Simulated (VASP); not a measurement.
# BiPbIO2: what moves the LDA gap besides the functional

How far does the LDA gap of BiPbIO2 depend on cutoff, mesh and cell? The starting structure is a computed structure from the Materials Project. Cell and atoms stay as given unless a step says otherwise.

Calculated with VASP 6.6.1; Kohn-Sham DFT with plane waves and PAW; LDA.

**1. Starting point**

Symmetry: I4mm, No. 107, tetragonal system. The conventional cell has a = 4.073 Å, b = 4.073 Å, c = 13.883 Å, α = 90.00°, β = 90.00°, γ = 90.00°. Nearest to Bi lie 4 O at 2.31 Å and 4 I at 3.63 Å. Nearest to Pb lie 4 O at 2.44 Å and 4 I at 3.69 Å. I has 4 Bi at 3.63 Å and 4 Pb at 3.69 Å nearest. Nearest to O lie 2 Bi at 2.31 Å and 2 Pb at 2.44 Å. Farther neighbours and most contacts between anions are not listed.

**2. Reference bands**

The input, INCAR:

```
SYSTEM = BiPbIO2
PREC = Accurate
ENCUT = 460
EDIFF = 1E-06
NELM = 100
ISMEAR = 0
SIGMA = 0.03
LREAL = .FALSE.
ALGO = Normal
GGA = CA
NBANDS = 39
LORBIT = 11
LWAVE = .FALSE.
LCHARG = .FALSE.
KPAR = 4
```

The input, POSCAR:

```
BiPbIO2
1.0
   -2.0367310000      2.0367310000      6.9416400000
    2.0367310000     -2.0367310000      6.9416400000
    2.0367310000      2.0367310000     -6.9416400000
Bi Pb I O
1 1 1 2
Direct
    0.3342220000      0.3342220000      0.0000000000
    0.6595680000      0.6595680000      0.0000000000
    0.9933470000      0.9933470000      0.0000000000
    0.2564310000      0.7564310000      0.5000000000
    0.7564310000      0.2564310000      0.5000000000
```

The input, KPOINTS:

```
Automatic mesh
0
Gamma
8 8 8
0 0 0
```

The input, KPOINTS_OPT:

```
Line mode
8
Line-mode
Reciprocal
  0.00000000   0.00000000   0.00000000 GAMMA
  0.00000000   0.00000000   0.50000000 X

  0.00000000   0.00000000   0.50000000 X
 -0.04304405   0.04304405   0.50000000 Y

 -0.04304405   0.04304405   0.50000000 Y
 -0.27152203   0.27152203   0.27152203 S

 -0.27152203   0.27152203   0.27152203 S
  0.00000000   0.00000000   0.00000000 GAMMA

  0.00000000   0.00000000   0.00000000 GAMMA
  0.50000000   0.50000000  -0.50000000 Z

  0.50000000   0.50000000  -0.50000000 Z
  0.27152203   0.72847797  -0.27152203 S1

  0.27152203   0.72847797  -0.27152203 S1
  0.00000000   0.50000000   0.00000000 N

  0.00000000   0.50000000   0.00000000 N
  0.25000000   0.25000000   0.25000000 P

  0.25000000   0.25000000   0.25000000 P
  0.50000000   0.50000000  -0.04304405 Y1

  0.50000000   0.50000000  -0.04304405 Y1
  0.50000000   0.50000000  -0.50000000 Z

  0.00000000   0.00000000   0.50000000 X
  0.25000000   0.25000000   0.25000000 P
```

PAW data sets: Bi_d, Pb_d, I and O (LDA family, release 64).

Command:

```console
$ mpirun -np 4 vasp_std
```

Log:

```text
[banner, memory and clock lines left out]
running    4 mpi-ranks, on    1 nodes
 distrk:  each k-point on    1 cores,    4 groups
 distr:  one band on    1 cores,    1 groups

 POSCAR found type information on POSCAR BiPbI O
 POSCAR found :  4 types and       5 ions
 LDA part: xc-table for (Slater(with rela. corr.)+CA(PZ))
 , standard interpolation
 POSCAR, INCAR and KPOINTS ok, starting setup
 FFT: planning ... GRIDC
 FFT: planning ... GRID_SOFT
 FFT: planning ... GRID
 WAVECAR not read
 entering main loop
       N       E                     dE             d eps       ncg     rms          rms(c)
DAV:   1     0.510862943667E+03    0.51086E+03   -0.20498E+04  4602   0.122E+03
DAV:   2     0.362405153700E+02   -0.47462E+03   -0.43861E+03  4726   0.376E+02
DAV:   3    -0.289140973500E+02   -0.65155E+02   -0.62737E+02  5599   0.150E+02
DAV:   4    -0.320154981864E+02   -0.31014E+01   -0.30855E+01  5477   0.347E+01
DAV:   5    -0.321498485879E+02   -0.13435E+00   -0.13433E+00  6656   0.747E+00    0.121E+01
DAV:   6    -0.281111684309E+02    0.40387E+01   -0.11530E+01  6855   0.370E+01    0.608E+00
DAV:   7    -0.278136119593E+02    0.29756E+00   -0.23803E+00  5940   0.992E+00    0.276E+00
DAV:   8    -0.277702645018E+02    0.43347E-01   -0.62267E-01  5458   0.367E+00    0.960E-01
DAV:   9    -0.277555927320E+02    0.14672E-01   -0.17813E-02  7023   0.139E+00    0.315E-01
DAV:  10    -0.277562443706E+02   -0.65164E-03   -0.67951E-03  6070   0.655E-01    0.155E-01
DAV:  11    -0.277560119195E+02    0.23245E-03   -0.99051E-04  7511   0.237E-01    0.360E-02
DAV:  12    -0.277560195862E+02   -0.76667E-05   -0.15951E-04  6023   0.756E-02    0.273E-02
DAV:  13    -0.277560170335E+02    0.25528E-05   -0.19078E-05  6877   0.240E-02    0.908E-03
DAV:  14    -0.277560169152E+02    0.11823E-06   -0.12889E-06  3803   0.888E-03
   1 F= -.27756017E+02 E0= -.27756017E+02  d E =-.140107E-18
 Start KPOINTS_OPT (optional k-point list driver)
k-point batch [1-59\88]
       N       E                     dE             ncg
DAV:   1     0.123064647733E+05   -0.42204E+05     4609
DAV:   2    -0.149048136964E+05   -0.27211E+05     4671
DAV:   3    -0.186266080274E+05   -0.37218E+04     5676
DAV:   4    -0.188062473693E+05   -0.17964E+03     5494
DAV:   5    -0.188137547929E+05   -0.75074E+01     6611
DAV:   6    -0.188139420935E+05   -0.18730E+00     6095
DAV:   7    -0.188139475690E+05   -0.54755E-02     6707
DAV:   8    -0.188139476568E+05   -0.87823E-04     6095
DAV:   9    -0.188139476585E+05   -0.16338E-05     3542
DAV:  10    -0.188139476590E+05   -0.48686E-06     3512
k-point batch [60-88\88]
       N       E                     dE             ncg
DAV:   1     0.270868106112E+05   -0.34468E+05     2262
DAV:   2     0.137899988134E+05   -0.13297E+05     2334
DAV:   3     0.120320965678E+05   -0.17579E+04     2779
DAV:   4     0.119507753443E+05   -0.81321E+02     2701
DAV:   5     0.119472386695E+05   -0.35367E+01     3312
DAV:   6     0.119471534910E+05   -0.85178E-01     3004
DAV:   7     0.119471510084E+05   -0.24827E-02     3336
DAV:   8     0.119471509662E+05   -0.42133E-04     2964
DAV:   9     0.119471509654E+05   -0.80565E-06     1752
```

Run time: 2.6 min. Hardware: 4 MPI ranks of Intel Xeon 6975P-C (Granite Rapids), shared host; peak memory 2.1 GiB; 10 min of CPU time.

Lines that name or quote the potential files are left out of all logs, and their timing lines are given in words.

Parts of OUTCAR (step 2):

```text
ion  position               nearest neighbor table
   1  0.334  0.334  0.000-   4 2.31   5 2.31   4 2.31   5 2.31   3 3.63   3 3.63   3 3.63   3 3.63
                             2 3.77   2 3.77   2 3.77   2 3.77
   2  0.660  0.660  0.000-   4 2.44   5 2.44   4 2.44   5 2.44   3 3.69   3 3.69   3 3.69   3 3.69
                             1 3.77   1 3.77   1 3.77   1 3.77
   3  0.993  0.993  0.000-   1 3.63   1 3.63   1 3.63   1 3.63   2 3.69   2 3.69   2 3.69   2 3.69

  LATTYP: Found a body centered tetragonal cell.
 ALAT       =     4.0734620000
 C/A-ratio  =     3.4082262213

 Subroutine GETGRP returns: Found  8 space group operations
 (whereof  8 operations were pure point group operations)

The static configuration has the point symmetry C_4v.

 Found     59 irreducible k-points:

   k-points           NKPTS =     59   k-points in BZ     NKDIM =     59   number of bands    NBANDS=     39

   dimension x,y,z NGX =    54 NGY =   54 NGZ =   54
   dimension x,y,z NGXF=   108 NGYF=  108 NGZF=  108

   ENCUT  =  460.0 eV  33.81 Ry    5.81 a.u.  13.14 13.14 13.14*2*pi/ulx,y,z

   NELECT =      48.0000    total number of electrons

 k-points in reciprocal lattice and weights: Automatic mesh
   0.00000000  0.00000000  0.00000000       0.002
   0.12500000 -0.00000000  0.00000000       0.016
   0.25000000 -0.00000000  0.00000000       0.016
   0.37500000 -0.00000000  0.00000000       0.016
   0.50000000 -0.00000000  0.00000000       0.008
   0.12500000  0.12500000  0.00000000       0.016
   0.25000000  0.12500000  0.00000000       0.031
   0.37500000  0.12500000  0.00000000       0.031
   0.50000000  0.12500000  0.00000000       0.031
[...]
-0.37500000 -0.37500000  0.37500000       0.004
   0.50000000  0.50000000  0.50000000       0.002

 average (electrostatic) potential at core
       1-105.9526       2 -91.3420       3 -90.6893       4 -70.6334       5 -70.6334

 E-fermi :   4.6203

 k-point     1 :       0.0000    0.0000    0.0000
  band No.  band energies     occupation
    ...
     20       2.9153      2.00000
     21       2.9153      2.00000
     22       3.9509      2.00000
     23       3.9509      2.00000
     24       3.9512      2.00000
     25       6.1023      0.00000
     26       8.7966      0.00000
     27       9.4897      0.00000
     28       9.4897      0.00000
     29      10.4408      0.00000
    ...

 k-point     2 :       0.1250   -0.0000    0.0000
  band No.  band energies     occupation
    ...
     20       2.8680      2.00000
     21       3.0620      2.00000
     22       3.5996      2.00000
     23       4.0123      2.00000
     24       4.1114      2.00000
     25       6.6021      0.00000
     26       8.5007      0.00000
     27       9.2062      0.00000
     28       9.4214      0.00000
     29      10.2303      0.00000
    ...

 k-point     3 :       0.2500   -0.0000    0.0000
  band No.  band energies     occupation
    ...
     20       2.5599      2.00000
     21       3.1604      2.00000
     22       3.6862      2.00000
     23       4.1717      2.00000
     24       4.1758      2.00000
     25       7.2634      0.00000
     26       8.2890      0.00000
     27       8.8460      0.00000
     28       9.3292      0.00000
     29      10.1501      0.00000
    ...

  Total       -4.2994526     -4.2994526     -3.5316890      0.0000000      0.0000000      0.0000000
  in kB      -59.8045632    -59.8045632    -49.1251177      0.0000000      0.0000000      0.0000000
  external PRESSURE =     -56.2447480 kB  Pullay stress =       0.0000000 kB

  energy-cutoff  :      460.00
  volume of cell :      115.18
      direct lattice vectors                 reciprocal lattice vectors
    -2.036731000  2.036731000  6.941640000     0.000000000  0.245491427  0.072029088
     2.036731000 -2.036731000  6.941640000     0.245491427  0.000000000  0.072029088
     2.036731000  2.036731000 -6.941640000     0.245491427  0.245491427  0.000000000

 POSITION                                       TOTAL-FORCE (eV/Angst)
 -----------------------------------------------------------------------------------
      0.00000      0.00000      4.64010        -0.000000     -0.000000     -0.556119
      0.00000      0.00000      9.15697        -0.000000     -0.000000      0.592364
      0.00000      0.00000     13.79091         0.000000      0.000000     -0.094151
      2.03673     -0.00000      3.56010         0.000000      0.000000      0.028953
     -0.00000      2.03673      3.56010         0.000000      0.000000      0.028953
 -----------------------------------------------------------------------------------
    total drift:                               -0.000001     -0.000001      0.000052

  FREE ENERGIE OF THE ION-ELECTRON SYSTEM (eV)
  ---------------------------------------------------
  free  energy   TOTEN  =       -27.7560169152 eV

  energy  without entropy=      -27.7560169152  energy(sigma->0) =      -27.75601692

 total charge
# of ion       s       p       d       tot
------------------------------------------
    1        1.614   0.907  10.004  12.524
    2        1.463   0.490   9.858  11.810
    3        1.513   2.777   0.010   4.300
    4        1.573   3.356   0.000   4.928
    5        1.573   3.356   0.000   4.928
--------------------------------------------------
tot          7.736  10.885  19.871  38.492

[... 3 further parts left out ...]
```

Spin-orbit coupling is off here; with elements this heavy it can split and shift levels by tenths of an eV, and by up to about 1 eV where a band edge is a 6p state. At this level the cell is under a tension of 5.6 GPa, so at these settings it is away from equilibrium.

The reference gap is 1.662 eV.

**3. Bands with cell and atoms relaxed by LDA**

Against step 2 the input has another starting structure. The cell comes from a relaxation at this level, not shown (105.48 Å³).

INCAR is that of step 2.

The input, POSCAR:

```
BiPbIO2
1.0
   -1.9877375991      1.9877375991      6.6742405542
    1.9877375991     -1.9877375991      6.6742405542
    1.9877375991      1.9877375991     -6.6742405542
Bi Pb I O
1 1 1 2
Direct
    0.3372833543      0.3372833543      0.0000000000
    0.6585315870      0.6585315870      0.0000000000
    0.9915724999      0.9915724999      0.0000000000
    0.2563057794      0.7563057794      0.5000000000
    0.7563057794      0.2563057794      0.5000000000
```

KPOINTS is that of step 2.

The input, KPOINTS_OPT:

```
Line mode
8
Line-mode
Reciprocal
  0.00000000   0.00000000   0.00000000 GAMMA
 -0.50000000   0.50000000   0.00000000 X

 -0.50000000   0.50000000   0.00000000 X
 -0.50000000   0.50000000  -0.04434906 Y

 -0.50000000   0.50000000  -0.04434906 Y
 -0.27217453   0.27217453  -0.27217453 S

 -0.27217453   0.27217453  -0.27217453 S
  0.00000000   0.00000000   0.00000000 GAMMA

  0.00000000   0.00000000   0.00000000 GAMMA
  0.50000000   0.50000000  -0.50000000 Z

  0.50000000   0.50000000  -0.50000000 Z
  0.27217453   0.72782547  -0.72782547 S1

  0.27217453   0.72782547  -0.72782547 S1
  0.00000000   0.50000000  -0.50000000 N

  0.00000000   0.50000000  -0.50000000 N
 -0.25000000   0.75000000  -0.25000000 P

 -0.25000000   0.75000000  -0.25000000 P
  0.04434906   0.95565094  -0.50000000 Y1

  0.04434906   0.95565094  -0.50000000 Y1
  0.50000000   0.50000000  -0.50000000 Z

 -0.50000000   0.50000000   0.00000000 X
 -0.25000000   0.75000000  -0.25000000 P
```

Command:

```console
$ mpirun -np 4 vasp_std
```

Log:

```text
[... set-up lines as in an earlier step ...]
 entering main loop
       N       E                     dE             d eps       ncg     rms          rms(c)
DAV:   1     0.521385173729E+03    0.52139E+03   -0.20595E+04  4609   0.126E+03
DAV:   2     0.372884993453E+02   -0.48410E+03   -0.44702E+03  4660   0.386E+02
DAV:   3    -0.289209949290E+02   -0.66209E+02   -0.63769E+02  5659   0.152E+02
DAV:   4    -0.320599358713E+02   -0.31389E+01   -0.31239E+01  5503   0.348E+01
[...]
DAV:  12    -0.279069230662E+02   -0.11711E-04   -0.16580E-04  5880   0.647E-02    0.258E-02
DAV:  13    -0.279069212943E+02    0.17719E-05   -0.82706E-06  6462   0.222E-02    0.108E-02
DAV:  14    -0.279069207384E+02    0.55599E-06   -0.40332E-06  6196   0.142E-02
   1 F= -.27906921E+02 E0= -.27906921E+02  d E =-.559177E-14
 Start KPOINTS_OPT (optional k-point list driver)
k-point batch [1-59\88]
       N       E                     dE             ncg
DAV:   1     0.156477501305E+05   -0.40859E+05     4609
DAV:   2    -0.121788309965E+05   -0.27827E+05     4693
DAV:   3    -0.160253470017E+05   -0.38465E+04     5677
DAV:   4    -0.162085255318E+05   -0.18318E+03     5495
[...]
DAV:   8    -0.162164783598E+05   -0.72507E-04     6048
DAV:   9    -0.162164783612E+05   -0.14022E-05     3540
DAV:  10    -0.162164783617E+05   -0.42405E-06     3519
k-point batch [60-88\88]
       N       E                     dE             ncg
DAV:   1     0.289712449371E+05   -0.33658E+05     2269
DAV:   2     0.154932338351E+05   -0.13478E+05     2324
DAV:   3     0.137157595065E+05   -0.17775E+04     2787
DAV:   4     0.136355312753E+05   -0.80228E+02     2693
DAV:   5     0.136318996067E+05   -0.36317E+01     3433
DAV:   6     0.136318386162E+05   -0.60991E-01     2885
DAV:   7     0.136318365514E+05   -0.20648E-02     3479
DAV:   8     0.136318365206E+05   -0.30814E-04     2862
DAV:   9     0.136318365198E+05   -0.74310E-06     1775
```

Wall time 2.3 min (4 MPI ranks); peak memory 2.1 GiB; 9.2 min of CPU time.

Parts of OUTCAR (step 3):

```text
  Total       -0.1629958     -0.1629958     -0.1549984      0.0000000      0.0000000      0.0000000
  in kB       -2.4757509     -2.4757509     -2.3542784      0.0000000      0.0000000      0.0000000
  external PRESSURE =      -2.4352601 kB  Pullay stress =       0.0000000 kB

 POSITION                                       TOTAL-FORCE (eV/Angst)
 -----------------------------------------------------------------------------------
      0.00000      0.00000      4.50222        -0.000000     -0.000000     -0.003002
      0.00000      0.00000      8.79040         0.000000      0.000000      0.002650
      0.00000      0.00000     13.23599         0.000000      0.000000     -0.002280
      1.98774      0.00000      3.42129        -0.000000      0.000000      0.001316
      0.00000      1.98774      3.42129         0.000000     -0.000000      0.001316
 -----------------------------------------------------------------------------------
    total drift:                               -0.000001     -0.000001     -0.000706

  FREE ENERGIE OF THE ION-ELECTRON SYSTEM (eV)
  ---------------------------------------------------
  free  energy   TOTEN  =       -27.9069207384 eV

  energy  without entropy=      -27.9069207384  energy(sigma->0) =      -27.90692074

[... 1 part as in an earlier step ...]

[... 2 further parts left out ...]
[key lines of the parts left out:]
E-fermi :   5.7159
```

With cell and atoms relaxed by LDA the gap is 1.617 eV, -0.045 eV from the reference.

**4. Bands with no band path**

Against step 2 the input has no band path (also changed: NBANDS).

Changes to INCAR since step 3:

```diff
@@ -10,3 +10,3 @@
 GGA = CA
-NBANDS = 39
+NBANDS = 30
 LORBIT = 11
```

The input, POSCAR:

```
BiPbIO2
1.0
   -2.0367310000      2.0367310000      6.9416400000
    2.0367310000     -2.0367310000      6.9416400000
    2.0367310000      2.0367310000     -6.9416400000
Bi Pb I O
1 1 1 2
Direct
    0.3342220000      0.3342220000      0.0000000000
    0.6595680000      0.6595680000      0.0000000000
    0.9933470000      0.9933470000      0.0000000000
    0.2564310000      0.7564310000      0.5000000000
    0.7564310000      0.2564310000      0.5000000000
```

KPOINTS is that of step 3.

Command:

```console
$ mpirun -np 4 vasp_std
```

Log:

```text
[... set-up lines as in an earlier step ...]
 entering main loop
       N       E                     dE             d eps       ncg     rms          rms(c)
DAV:   1     0.516230267298E+03    0.51623E+03   -0.21666E+04  3540   0.160E+03
DAV:   2     0.414637294622E+02   -0.47477E+03   -0.45244E+03  3710   0.450E+02
DAV:   3    -0.286614071208E+02   -0.70125E+02   -0.67521E+02  4682   0.185E+02
DAV:   4    -0.320106993961E+02   -0.33493E+01   -0.33292E+01  4222   0.430E+01
[...]
DAV:  13    -0.277560183138E+02    0.86951E-05   -0.17259E-05  5498   0.385E-02    0.179E-02
DAV:  14    -0.277560169032E+02    0.14106E-05   -0.11803E-05  4886   0.261E-02    0.262E-03
DAV:  15    -0.277560169174E+02   -0.14149E-07   -0.10420E-06  2516   0.958E-03
   1 F= -.27756017E+02 E0= -.27756017E+02  d E =-.126370E-15
```

It took 60 s on 4 MPI ranks; peak memory 1.7 GiB; 4 min of CPU time.

From OUTCAR (step 4):

```text
  Total       -4.2896687     -4.2896687     -3.5232301      0.0000000      0.0000000      0.0000000
  in kB      -59.6684705    -59.6684705    -49.0074570      0.0000000      0.0000000      0.0000000
  external PRESSURE =     -56.1147993 kB  Pullay stress =       0.0000000 kB

 POSITION                                       TOTAL-FORCE (eV/Angst)
 -----------------------------------------------------------------------------------
      0.00000      0.00000      4.64010        -0.000000     -0.000000     -0.556530
      0.00000      0.00000      9.15697         0.000000      0.000000      0.593123
      0.00000      0.00000     13.79091        -0.000000     -0.000000     -0.093735
      2.03673     -0.00000      3.56010        -0.000000     -0.000000      0.028571
     -0.00000      2.03673      3.56010         0.000000      0.000000      0.028571
 -----------------------------------------------------------------------------------
    total drift:                               -0.000001     -0.000001     -0.000479

  FREE ENERGIE OF THE ION-ELECTRON SYSTEM (eV)
  ---------------------------------------------------
  free  energy   TOTEN  =       -27.7560169174 eV

  energy  without entropy=      -27.7560169174  energy(sigma->0) =      -27.75601692

[... 1 part as in an earlier step ...]

[... 2 further parts left out ...]
[key lines of the parts left out:]
E-fermi :   4.6025
```

With no band path the gap is 1.662 eV, +0.000 eV from the reference, read on the mesh alone.

(Part 1 of 2 ends here.)

[Lines on the potential files, build, host, timing and source positions are cut from VASP's logs without a mark.]

[Logs are printed without paths, hosts, clocks, repeated set-up lines and the standing remarks that a program may print on its own settings, such as how far it seeks lower states.]

[Hosts, paths, dates, database ids (printed as entryN), source tags and the programs' standing remarks are cut or masked in the printed files.]
